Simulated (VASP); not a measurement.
# YHg (Pm-3m) in VASP: single point with PBEsol

Aim: the single point of YHg with PBEsol.

All numbers are computed with VASP 6.6.1; they aren't measurements. Logs are shortened: lines on timing, memory, paths and dates and some standing lists are left out, and cuts for length are marked.

## Step 1: The cell of the first run

Symmetry: Pm-3m, No. 221, cubic system. The conventional cell has a = 3.666 Å, b = 3.666 Å, c = 3.666 Å, α = 90.00°, β = 90.00°, γ = 90.00°. Within 4.2 Å of Y (site symmetry m-3m) lie 8 Hg at 3.17 Å and 6 Y at 3.67 Å. Hg (site symmetry m-3m) has 8 Y at 3.17 Å and 6 Hg at 3.67 Å within 4.2 Å.

## Step 2: Single point, PBEsol

Input file INCAR:

```
PREC     = Accurate       # precision mode
ENCUT    = 520            # plane-wave cutoff, eV
EDIFF    = 1E-6           # SCF threshold, eV
ISMEAR   = 0              # smearing method
SIGMA    = 0.1            # smearing width, eV
LREAL    = F              # projectors in reciprocal space
LASPH    = T              # aspherical terms in the spheres
NELM     = 80             # most SCF steps
ALGO     = Fast           # electronic algorithm
ISIF     = 2              # what is computed and relaxed
LWAVE    = F              # write WAVECAR
LCHARG   = F              # write CHGCAR
GGA      = PS             # functional
NBANDS   = 18             # bands
```

Input file KPOINTS:

```
Automatic mesh
0
Gamma
  12 12 12
```

Input file POSCAR:

```
YHg
1.0
    3.6659378213      0.0000000000      0.0000000000
    0.0000000000      3.6659378213      0.0000000000
    0.0000000000      0.0000000000      3.6659378213
Y Hg
1 1
Direct
    0.5000000000      0.5000000000      0.5000000000
    0.0000000000      0.0000000000      0.0000000000
```

Potentials or basis: VASP PAW PBE potentials, release 64 (Y_sv, Hg).

Launch:

```
cat potpaw_PBE.64/Y_sv/POTCAR potpaw_PBE.64/Hg/POTCAR > POTCAR
mpirun -np 1 vasp_std > vasp.out
```

OUTCAR:

```text
PREC = Accurate
   ENCUT = 520
   EDIFF = 1E-6
   ISMEAR = 0
   LREAL = F
   LASPH = T
   NELM = 80
   ISIF = 2
   GGA = PS

 ion  position               nearest neighbor table
   1  0.500  0.500  0.500-   2 3.17   2 3.17   2 3.17   2 3.17   2 3.17   2 3.17   2 3.17   2 3.17

   2  0.000  0.000  0.000-   1 3.17   1 3.17   1 3.17   1 3.17   1 3.17   1 3.17   1 3.17   1 3.17

  LATTYP: Found a simple cubic cell.
 ALAT       =     3.6659378213

  Lattice vectors:

 A1 = (   3.6659378213,   0.0000000000,   0.0000000000)
 A2 = (   0.0000000000,   3.6659378213,   0.0000000000)
 A3 = (   0.0000000000,   0.0000000000,   3.6659378213)

Analysis of symmetry for initial positions (statically):
=====================================================================
 Subroutine PRICEL returns:
 Original cell was already a primitive cell.

 Routine SETGRP: Setting up the symmetry group for a
 simple cubic supercell.

 Subroutine GETGRP returns: Found 48 space group operations
 (whereof 48 operations were pure point group operations)
 out of a pool of 48 trial point group operations.

The static configuration has the point symmetry O_h .

Analysis of symmetry for dynamics (positions and initial velocities):
=====================================================================
 Subroutine PRICEL returns:
 Original cell was already a primitive cell.

 Routine SETGRP: Setting up the symmetry group for a
 simple cubic supercell.

 Subroutine GETGRP returns: Found 48 space group operations
 (whereof 48 operations were pure point group operations)
 out of a pool of 48 trial point group operations.

The dynamic configuration has the point symmetry O_h .

 Subroutine INISYM returns: Found 48 space group operations
 (whereof 48 operations are pure point group operations),
 and found     1 'primitive' translations

----------------------------------------------------------------------------------------

                                     Primitive cell

  volume of cell :      49.2669

  direct lattice vectors                    reciprocal lattice vectors
     3.665937821  0.000000000  0.000000000     0.272781495  0.000000000  0.000000000
     0.000000000  3.665937821  0.000000000     0.000000000  0.272781495  0.000000000
     0.000000000  0.000000000  3.665937821     0.000000000  0.000000000  0.272781495

  length of vectors
     3.665937821  3.665937821  3.665937821     0.272781495  0.272781495  0.272781495

  position of ions in fractional coordinates (direct lattice)
     0.500000000  0.500000000  0.500000000
     0.000000000  0.000000000  0.000000000

  ion indices of the primitive-cell ions
   primitive index   ion index
                 1           1
                 2           2

----------------------------------------------------------------------------------------

 KPOINTS: Automatic mesh

Automatic generation of k-mesh.
 Grid dimensions read from file:
 generate k-points for:   12   12   12

 Generating k-lattice:

  Cartesian coordinates                     Fractional coordinates (reciprocal lattice)
     0.022731791  0.000000000  0.000000000     0.083333333  0.000000000  0.000000000
     0.000000000  0.022731791  0.000000000     0.000000000  0.083333333  0.000000000
     0.000000000  0.000000000  0.022731791     0.000000000  0.000000000  0.083333333

  Length of vectors
     0.022731791  0.022731791  0.022731791

  Shift w.r.t. Gamma in fractional coordinates (k-lattice)
     0.000000000  0.000000000  0.000000000

 Subroutine IBZKPT returns following result:
 ===========================================

 Found     84 irreducible k-points:

 Following reciprocal coordinates:
            Coordinates               Weight
  0.000000  0.000000  0.000000      1.000000
  0.083333  0.000000  0.000000      6.000000
  0.166667  0.000000  0.000000      6.000000
  0.250000  0.000000  0.000000      6.000000
  0.333333  0.000000  0.000000      6.000000
  0.416667  0.000000  0.000000      6.000000
[... 16 lines left out ...]
  0.333333  0.333333  0.000000     12.000000
  0.416667  0.333333  0.000000     24.000000
 [... further k-points ...]
   k-points           NKPTS =     84   k-points in BZ     NKDIM =     84   number of bands    NBANDS=     18
   number of dos      NEDOS =    301   number of ions     NIONS =      2
   total plane-waves  NPLWV =  21952
   dimension x,y,z NGX =    28 NGY =   28 NGZ =   28
   dimension x,y,z NGXF=    56 NGYF=   56 NGZF=   56
   ions per type =               1   1
   NGX,Y,Z   is equivalent  to a cutoff of  12.70, 12.70, 12.70 a.u.
   NGXF,Y,Z  is equivalent  to a cutoff of  25.40, 25.40, 25.40 a.u.
 SYSTEM =  unknown system
   PREC   = accura    normal or accurate (medium, high low for compatibility)
   ISTART =      0    job   : 0-new  1-cont  2-samecut
   ICHARG =      2    charge: 1-file 2-atom 10-const
   ISPIN  =      1    spin polarized calculation?
   LNONCOLLINEAR =      F non collinear calculations
   LSORBIT =      F    spin-orbit coupling
   LASPH  =      T    aspherical Exc in radial PAW
   ENCUT  =  520.0 eV  38.22 Ry    6.18 a.u.   6.82  6.82  6.82*2*pi/ulx,y,z
   NELM   =     80;   NELMIN=  2; NELMDL= -5     # of ELM steps
   EDIFF  = 0.1E-05   stopping-criterion for ELM
   LREAL  =      F    real-space projection
   EDIFFG = 0.1E-04   stopping-criterion for IOM
   NSW    =      0    number of steps for IOM
   IBRION =     -1    ionic relax: 0-MD 1-quasi-New 2-CG
   NFREE  =      0    steps in history (QN), initial steepest desc. (CG)
   ISIF   =      2    stress and relaxation
   ISYM   =      2    0-nonsym 1-usesym 2-fastsym
   POTIM  = 0.5000    time-step for ionic-motion
   TEBEG  =    0.0;   TEEND  =   0.0 temperature during run
   PSTRESS=    0.0 pullay stress
   NELECT =      23.0000    total number of electrons
   NUPDOWN=      -1.0000    fix difference up-down
   EMIN   =  10.00;   EMAX   =-10.00  energy-range for DOS
   EFERMI =   0.00;   METHOD = LEGACY
   ISMEAR =     0;   SIGMA  =   0.10  broadening in eV -4-tet -1-fermi 0-gaus
   EFERMI_NEDOS =   21; number of points for ismear=-14 and -15
   IALGO  =     68    algorithm
   IMIX   =      4    mixing-type and parameters
     AMIX     =   0.40;   BMIX     =  1.00
     AMIX_MAG =   1.60;   BMIX_MAG =  1.00
  volume/ion in A,a.u.               =      24.63       166.23
  Fermi-wavevector in a.u.,A,eV,Ry     =   1.269986  2.399926 21.944361  1.612865
  Thomas-Fermi vector in A             =   2.402998
   LORBIT       =      0    0 simple, 1 ext, 2 COOP (PROOUT), +10 PAW based schemes
   GGA     = PS    functional components
   LHFCALC =     F    Hartree Fock is set to
   AEXX    =    0.0000 exact exchange contribution
   IVDW    =     0    specifies the selected vdW correction
   LEPSILON=     F    determine dielectric tensor
   LRPA    =     F    only Hartree local field effects (RPA)
 non-spin polarized calculation
 RMM-DIIS sequential band-by-band and
 Gauss-broadening in eV      SIGMA  =   0.10
  energy-cutoff  :      520.00
  volume of cell :       49.27
 maximum number of plane-waves:      1357
 NGX is ok and might be reduce to    28
   NGX = 13   NGY = 13   NGZ = 13

 number of electron      22.9999998 magnetization

 Free energy of the ion-electron system (eV)
  ---------------------------------------------------
  ext. energy  EPLUGINS =         0.00000000
  ---------------------------------------------------
  free energy    TOTEN  =        -8.61795945 eV

  energy without entropy =       -8.60768616  energy(sigma->0) =       -8.61282280

 E-fermi :   3.9723     XC(G=0): -10.8142

 val. band max:        3.9671269961   @ k =   0.3333   0.2500   0.0833
 cond. band min:       3.9848705938   @ k =   0.4167   0.0000   0.0000
 fundamental gap:      0.0177435977
 Fermi energy:         3.9723133213

 k-point     1 :       0.0000    0.0000    0.0000
  band No.  band energies     occupation
      1     -39.0935      2.00000
      2     -18.9922      2.00000
      3     -18.9922      2.00000
      4     -18.9922      2.00000
      5      -4.1024      2.00000
      6      -3.8160      2.00000
[... 10 lines left out ...]
     17       8.4744      0.00000
     18       8.4744      0.00000

 k-point     2 :       0.0833    0.0000    0.0000
  band No.  band energies     occupation
      1     -39.0924      2.00000
      2     -19.0114      2.00000
      3     -18.9910      2.00000
      4     -18.9910      2.00000
      5      -4.0030      2.00000
      6      -3.8053      2.00000
[... 10 lines left out ...]
     17       9.1929      0.00000
     18       9.1929      0.00000

 k-point     3 :       0.1667    0.0000    0.0000
  band No.  band energies     occupation
      1     -39.0891      2.00000
      2     -19.0634      2.00000
      3     -18.9876      2.00000
      4     -18.9876      2.00000
      5      -3.7834      2.00000
      6      -3.7757      2.00000
[... 10 lines left out ...]
     17      10.2280      0.00000
     18      10.2280      0.00000

 k-point     4 :       0.2500    0.0000    0.0000
  band No.  band energies     occupation
      1     -39.0847      2.00000
      2     -19.1334      2.00000
      3     -18.9830      2.00000
      4     -18.9830      2.00000
      5      -3.7346      2.00000
      6      -3.6393      2.00000
[... 375 lines left out ...]
      4     -18.9595      2.00000
      5      -3.6324      2.00000
      6      -3.6190      2.00000
[... 10 lines left out ...]
     17      10.6168      0.00000
     18      11.5043      0.00000

 k-point    23 :       0.3333    0.3333    0.0000
  band No.  band energies     occupation
      1     -39.0678      2.00000
      2     -19.1761      2.00000
      3     -19.1637      2.00000
      4     -18.9589      2.00000
      5      -3.6828      2.00000
      6      -3.6277      2.00000
[... 10 lines left out ...]
     17       9.4813      0.00000
     18      12.0208      0.00000

 k-point    24 :       0.4167    0.3333    0.0000
  band No.  band energies     occupation
      1     -39.0647      2.00000
      2     -19.2156      2.00000
      3     -19.1617      2.00000
      4     -18.9541      2.00000
      5      -3.7236      2.00000
      6      -3.6538      2.00000
[... 10 lines left out ...]
     17       9.7514      0.00000
     18      11.2979      0.00000

 [... further k-points ...]

------------------------ aborting loop because EDIFF is reached ----------------------------------------

  FORCE on cell =-STRESS in cart. coord.  units (eV):
  Direction    XX          YY          ZZ          XY          YZ          ZX
  --------------------------------------------------------------------------------------
  -------------------------------------------------------------------------------------
  Total       -0.0077742     -0.0077742     -0.0077742     -0.0000000     -0.0000000      0.0000000
  in kB       -0.2528210     -0.2528210     -0.2528210     -0.0000000     -0.0000000      0.0000000
  external PRESSURE =      -0.2528210 kB  Pullay stress =       0.0000000 kB

 VOLUME and BASIS-vectors are now :
 -----------------------------------------------------------------------------
  energy-cutoff  :      520.00
  volume of cell :       49.27
      direct lattice vectors                 reciprocal lattice vectors
     3.665937821  0.000000000  0.000000000     0.272781495  0.000000000  0.000000000
     0.000000000  3.665937821  0.000000000     0.000000000  0.272781495  0.000000000
     0.000000000  0.000000000  3.665937821     0.000000000  0.000000000  0.272781495

 POSITION                                       TOTAL-FORCE (eV/Angst)
 -----------------------------------------------------------------------------------
      1.83297      1.83297      1.83297         0.000000      0.000000      0.000000
      0.00000      0.00000      0.00000         0.000000      0.000000      0.000000
 -----------------------------------------------------------------------------------
    total drift:                               -0.000000      0.000000      0.000000

  FREE ENERGIE OF THE ION-ELECTRON SYSTEM (eV)
  ---------------------------------------------------
  free  energy   TOTEN  =        -8.6179594481 eV

  energy  without entropy=       -8.6076861593  energy(sigma->0) =       -8.61282280
```

It took 1.8 min on 1 thread of Intel Xeon Platinum 8488C (Sapphire Rapids), shared host; peak memory 0.23 GiB.

What came out:

| Quantity | Value |
| --- | --- |
| Free energy | -8.6180 eV |
| Pressure | 0.0 GPa |
| Band gap on the k mesh | zero (an odd number of electrons rules out a gap without spin polarisation) |

Caveat: the PAW data sets were made with another functional, which shifts forces and pressure a little; spin-orbit coupling is left out, which moves the levels of the heavy elements.
